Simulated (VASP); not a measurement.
# Al2Zn (P-3m1) in VASP: notebook, part 2 of 2

VASP 6.6.1. The steps go on from the part before.

### Step 5. Single point, PBEsol

INCAR

```
SYSTEM = Al2Zn
PREC = Accurate ; ENCUT = 520
EDIFF = 1E-7 ; ISMEAR = 0
SIGMA = 0.15 ; LREAL = .False.
LASPH = .True. ; NELM = 80
ALGO = Fast ; ISIF = 2
LWAVE = .False. ; LCHARG = .False.
GGA = PS ; NBANDS = 16
```

KPOINTS

```
regular mesh
0
Gamma
  18 18 6
  0 0 0
```

POSCAR

```
Al2Zn
1.0
    2.7353070353      0.0000000000      0.0000000000
   -1.3676535177      2.3688453797      0.0000000000
    0.0000000000      0.0000000000      7.2187487970
Al Zn
2 1
Direct
    0.3333333333      0.6666666667      0.3170377811
    0.6666666667      0.3333333333      0.6829622189
    0.0000000000      0.0000000000      0.0000000000
```

Potentials or basis: VASP PAW PBE potentials, release 64 (Al, Zn).

Command:

```console
$ cat potpaw_PBE.64/Al/POTCAR potpaw_PBE.64/Zn/POTCAR > POTCAR
$ mpirun -np 1 vasp_std > vasp.out
```

OUTCAR:

```text
SYSTEM = Al2Zn
   PREC = Accurate
   ENCUT = 520
   EDIFF = 1E-7
   ISMEAR = 0
   LREAL = .False.
   LASPH = .True.
   NELM = 80
   ISIF = 2
   GGA = PS

 ion  position               nearest neighbor table
   1  0.333  0.667  0.317-   3 2.78   3 2.78   3 2.78   2 3.08   2 3.08   2 3.08
   2  0.667  0.333  0.683-   3 2.78   3 2.78   3 2.78   1 3.08   1 3.08   1 3.08
   3  0.000  0.000  0.000-   1 2.78   2 2.78   2 2.78   1 2.78   2 2.78   1 2.78

  LATTYP: Found a hexagonal cell.
 ALAT       =     2.7353070353
 C/A-ratio  =     2.6391000001

  Lattice vectors:

 A1 = (   2.7353070353,   0.0000000000,   0.0000000000)
 A2 = (  -1.3676535177,   2.3688453797,   0.0000000000)
 A3 = (   0.0000000000,   0.0000000000,   7.2187487970)

Analysis of symmetry for initial positions (statically):
=====================================================================
 Subroutine PRICEL returns:
 Original cell was already a primitive cell.

 Routine SETGRP: Setting up the symmetry group for a
 hexagonal supercell.

 Subroutine GETGRP returns: Found 12 space group operations
 (whereof 12 operations were pure point group operations)
 out of a pool of 24 trial point group operations.

The static configuration has the point symmetry D_3d.

Analysis of symmetry for dynamics (positions and initial velocities):
=====================================================================
 Subroutine PRICEL returns:
 Original cell was already a primitive cell.

 Routine SETGRP: Setting up the symmetry group for a
 hexagonal supercell.

 Subroutine GETGRP returns: Found 12 space group operations
 (whereof 12 operations were pure point group operations)
 out of a pool of 24 trial point group operations.

The dynamic configuration has the point symmetry D_3d.

 Subroutine INISYM returns: Found 12 space group operations
 (whereof 12 operations are pure point group operations),
 and found     1 'primitive' translations

----------------------------------------------------------------------------------------

                                     Primitive cell

  volume of cell :      46.7740

  direct lattice vectors                    reciprocal lattice vectors
     2.735307035  0.000000000  0.000000000     0.365589671  0.211073295  0.000000000
    -1.367653518  2.368845380  0.000000000     0.000000000  0.422146590  0.000000000
     0.000000000  0.000000000  7.218748797     0.000000000  0.000000000  0.138528162

  length of vectors
     2.735307035  2.735307035  7.218748797     0.422146590  0.422146590  0.138528162

  position of ions in fractional coordinates (direct lattice)
     0.333333333  0.666666667  0.317037781
     0.666666667  0.333333333  0.682962219
     0.000000000  0.000000000  0.000000000

  ion indices of the primitive-cell ions
   primitive index   ion index
                 1           1
                 2           2
                 3           3

----------------------------------------------------------------------------------------

 KPOINTS: regular mesh

Automatic generation of k-mesh.
 Grid dimensions read from file:
 generate k-points for:   18   18    6

 Generating k-lattice:

  Cartesian coordinates                     Fractional coordinates (reciprocal lattice)
     0.020310537  0.011726294  0.000000000     0.055555556  0.000000000  0.000000000
     0.000000000  0.023452588  0.000000000     0.000000000  0.055555556  0.000000000
     0.000000000  0.000000000  0.023088027     0.000000000  0.000000000  0.166666667

  Length of vectors
     0.023452588  0.023452588  0.023088027

  Shift w.r.t. Gamma in fractional coordinates (k-lattice)
     0.000000000  0.000000000  0.000000000

 Subroutine IBZKPT returns following result:
 ===========================================

 Found    202 irreducible k-points:

 Following reciprocal coordinates:
            Coordinates               Weight
  0.000000  0.000000  0.000000      1.000000
  0.055556  0.000000  0.000000      6.000000
  0.111111  0.000000  0.000000      6.000000
  0.166667  0.000000  0.000000      6.000000
  0.222222  0.000000  0.000000      6.000000
  0.277778  0.000000  0.000000      6.000000
[... 16 lines left out ...]
  0.333333  0.111111  0.000000     12.000000
  0.388889  0.111111  0.000000     12.000000
 [... further k-points ...]
   k-points           NKPTS =    202   k-points in BZ     NKDIM =    202   number of bands    NBANDS=     16
   number of dos      NEDOS =    301   number of ions     NIONS =      3
   total plane-waves  NPLWV =  21600
   dimension x,y,z NGX =    20 NGY =   20 NGZ =   54
   dimension x,y,z NGXF=    40 NGYF=   40 NGZF=  108
   ions per type =               2   1
   NGX,Y,Z   is equivalent  to a cutoff of  12.16, 12.16, 12.44 a.u.
   NGXF,Y,Z  is equivalent  to a cutoff of  24.31, 24.31, 24.87 a.u.
 SYSTEM =  Al2Zn
   PREC   = accura    normal or accurate (medium, high low for compatibility)
   ISTART =      0    job   : 0-new  1-cont  2-samecut
   ICHARG =      2    charge: 1-file 2-atom 10-const
   ISPIN  =      1    spin polarized calculation?
   LNONCOLLINEAR =      F non collinear calculations
   LSORBIT =      F    spin-orbit coupling
   LASPH  =      T    aspherical Exc in radial PAW
   ENCUT  =  520.0 eV  38.22 Ry    6.18 a.u.   5.09  5.09 13.42*2*pi/ulx,y,z
   NELM   =     80;   NELMIN=  2; NELMDL= -5     # of ELM steps
   EDIFF  = 0.1E-06   stopping-criterion for ELM
   LREAL  =      F    real-space projection
   EDIFFG = 0.1E-05   stopping-criterion for IOM
   NSW    =      0    number of steps for IOM
   IBRION =     -1    ionic relax: 0-MD 1-quasi-New 2-CG
   NFREE  =      0    steps in history (QN), initial steepest desc. (CG)
   ISIF   =      2    stress and relaxation
   ISYM   =      2    0-nonsym 1-usesym 2-fastsym
   POTIM  = 0.5000    time-step for ionic-motion
   TEBEG  =    0.0;   TEEND  =   0.0 temperature during run
   PSTRESS=    0.0 pullay stress
   NELECT =      18.0000    total number of electrons
   NUPDOWN=      -1.0000    fix difference up-down
   EMIN   =  10.00;   EMAX   =-10.00  energy-range for DOS
   EFERMI =   0.00;   METHOD = LEGACY
   ISMEAR =     0;   SIGMA  =   0.15  broadening in eV -4-tet -1-fermi 0-gaus
   EFERMI_NEDOS =   21; number of points for ismear=-14 and -15
   IALGO  =     68    algorithm
   IMIX   =      4    mixing-type and parameters
     AMIX     =   0.40;   BMIX     =  1.00
     AMIX_MAG =   1.60;   BMIX_MAG =  1.00
  volume/ion in A,a.u.               =      15.59       105.22
  Fermi-wavevector in a.u.,A,eV,Ry     =   1.190778  2.250244 19.292408  1.417952
  Thomas-Fermi vector in A             =   2.326855
   LORBIT       =      0    0 simple, 1 ext, 2 COOP (PROOUT), +10 PAW based schemes
   GGA     = PS    functional components
   LHFCALC =     F    Hartree Fock is set to
   AEXX    =    0.0000 exact exchange contribution
   IVDW    =     0    specifies the selected vdW correction
   LEPSILON=     F    determine dielectric tensor
   LRPA    =     F    only Hartree local field effects (RPA)
 non-spin polarized calculation
 RMM-DIIS sequential band-by-band and
 Gauss-broadening in eV      SIGMA  =   0.15
  energy-cutoff  :      520.00
  volume of cell :       46.77
 maximum number of plane-waves:      1275
   NGX = 11   NGY = 11   NGZ = 27

 number of electron      18.0000021 magnetization

 Free energy of the ion-electron system (eV)
  ---------------------------------------------------
  ext. energy  EPLUGINS =         0.00000000
  ---------------------------------------------------
  free energy    TOTEN  =        -9.63409629 eV

  energy without entropy =       -9.62201883  energy(sigma->0) =       -9.62805756

 E-fermi :   6.6798     XC(G=0): -10.8321

 val. band max:        6.6785018132   @ k =  -0.1111   0.2778   0.1667
 cond. band min:       6.6850945573   @ k =  -0.2222  -0.4444   0.3333
 fundamental gap:      0.0065927441
 Fermi energy:         6.6797748621

 k-point     1 :       0.0000    0.0000    0.0000
  band No.  band energies     occupation
      1      -4.4983      2.00000
      2      -1.9942      2.00000
      3      -1.9346      2.00000
      4      -1.0524      2.00000
      5      -1.0524      2.00000
      6      -0.6792      2.00000
[... 8 lines left out ...]
     15      20.0362      0.00000
     16      20.0362      0.00000
[... 419 lines left out ...]
 k-point    24 :       0.3889    0.1111    0.0000
  band No.  band energies     occupation
      1      -1.5763      2.00000
      2      -1.4145      2.00000
      3      -0.9916      2.00000
      4      -0.8575      2.00000
      5      -0.5567      2.00000
      6       1.2640      2.00000
[... 8 lines left out ...]
     15      13.4880      0.00000
     16      14.5393      0.00000

 [... further k-points ...]
[... 5 lines left out ...]
  --------------------------------------------------------------------------------------
  -------------------------------------------------------------------------------------
  Total        0.9691550      0.9691550     -0.6704661     -0.0000000      0.0000000      0.0000000
  in kB       33.1970203     33.1970203    -22.9658586     -0.0000000      0.0000000      0.0000000
  external PRESSURE =      14.4760607 kB  Pullay stress =       0.0000000 kB

 VOLUME and BASIS-vectors are now :
 -----------------------------------------------------------------------------
  energy-cutoff  :      520.00
  volume of cell :       46.77
      direct lattice vectors                 reciprocal lattice vectors
     2.735307035  0.000000000  0.000000000     0.365589671  0.211073295  0.000000000
    -1.367653518  2.368845380  0.000000000     0.000000000  0.422146590  0.000000000
     0.000000000  0.000000000  7.218748797     0.000000000  0.000000000  0.138528162

 POSITION                                       TOTAL-FORCE (eV/Angst)
 -----------------------------------------------------------------------------------
     -0.00000      1.57923      2.28862        -0.000000      0.000000      0.473686
      1.36765      0.78962      4.93013         0.000000      0.000000     -0.473686
      0.00000      0.00000      0.00000         0.000000      0.000000     -0.000000
 -----------------------------------------------------------------------------------
    total drift:                               -0.000000      0.000000     -0.000000

  FREE ENERGIE OF THE ION-ELECTRON SYSTEM (eV)
  ---------------------------------------------------
  free  energy   TOTEN  =        -9.6340962873 eV

  energy  without entropy=       -9.6220188324  energy(sigma->0) =       -9.62805756
```

stdout:

```text
POSCAR found type information on POSCAR AlZn
 POSCAR found :  2 types and       3 ions
 scaLAPACK will be used
 -----------------------------------------------------------------------------
|                                                                             |
|                                                                             |
|     You enforced a specific xc type in the INCAR file but a different       |
|     I HOPE YOU KNOW WHAT YOU ARE DOING!                                     |
|                                                                             |
 -----------------------------------------------------------------------------

 LDA part: xc-table for (Slater+PW92), standard interpolation
 POSCAR, INCAR and KPOINTS ok, starting setup
 FFT: planning ... GRIDC
 FFT: planning ... GRID_SOFT
 FFT: planning ... GRID
 WAVECAR not read
 entering main loop
WARNING in EDDRMM: call to ZHEGV failed, returncode =   8  4     14
WARNING in EDDRMM: call to ZHEGV failed, returncode =   8  4     16
```

Run time: 64 s. Hardware: 1 thread of Intel Xeon 6975P-C (Granite Rapids), shared host; peak memory 0.26 GiB.

What came out:

```
Free energy            : -9.6341 eV
Pressure               : 1.4 GPa
Largest force          : 0.474 eV/Å
Band gap on the k mesh : none (metal or under the smearing width)
```

Forces in eV/Å, atoms in the order of the input:
```
Al   0.000  0.000  0.474
Al   0.000  0.000 -0.474
Zn   0.000  0.000  0.000
```

Caveat: the PAW data sets were made with another functional, which shifts forces and pressure a little.

### Step 6. The runs side by side

```csv
cell,further INCAR settings,gap on the mesh (eV),pressure (GPa),largest force (eV/Å)
"shift of Al1 along [0 0 1], its symmetry partners moved alike: +0.083 Å in the relaxed cell; c/a of the conventional cell at fixed volume 1.9794",ALGO = Fast; EDIFF = 1e-07; NBANDS = 16,none,4.0,1.41
"shift of Al1 along [0 0 1], its symmetry partners moved alike: +0.250 Å in the relaxed cell; c/a of the conventional cell at fixed volume 2.6391",ALGO = Fast; EDIFF = 1e-06; NBANDS = 16,none,6.7,2.65
"shift of Al1 along [0 0 1], its symmetry partners moved alike: -0.250 Å in the relaxed cell; c/a of the conventional cell at fixed volume 1.9794",ALGO = Fast; EDIFF = 1e-06; NBANDS = 16,none,7.4,2.15
"shift of Al1 along [0 0 1], its symmetry partners moved alike: -0.083 Å in the relaxed cell; c/a of the conventional cell at fixed volume 2.6391",ALGO = Fast; EDIFF = 1e-07; NBANDS = 16,none,1.4,0.47
```

Alike in all rows: task single point; level PBEsol; potentials or basis VASP PAW PBE potentials, release 64 (Al, Zn); no spin polarisation; k mesh 18 × 18 × 6; cutoff (eV) 520; smearing gaussian 0.15 eV.

Caveats: the PAW data sets were made with another functional, which shifts forces and pressure a little.

Total energies depend on the potentials used, so only differences within one code and one set of settings carry meaning.
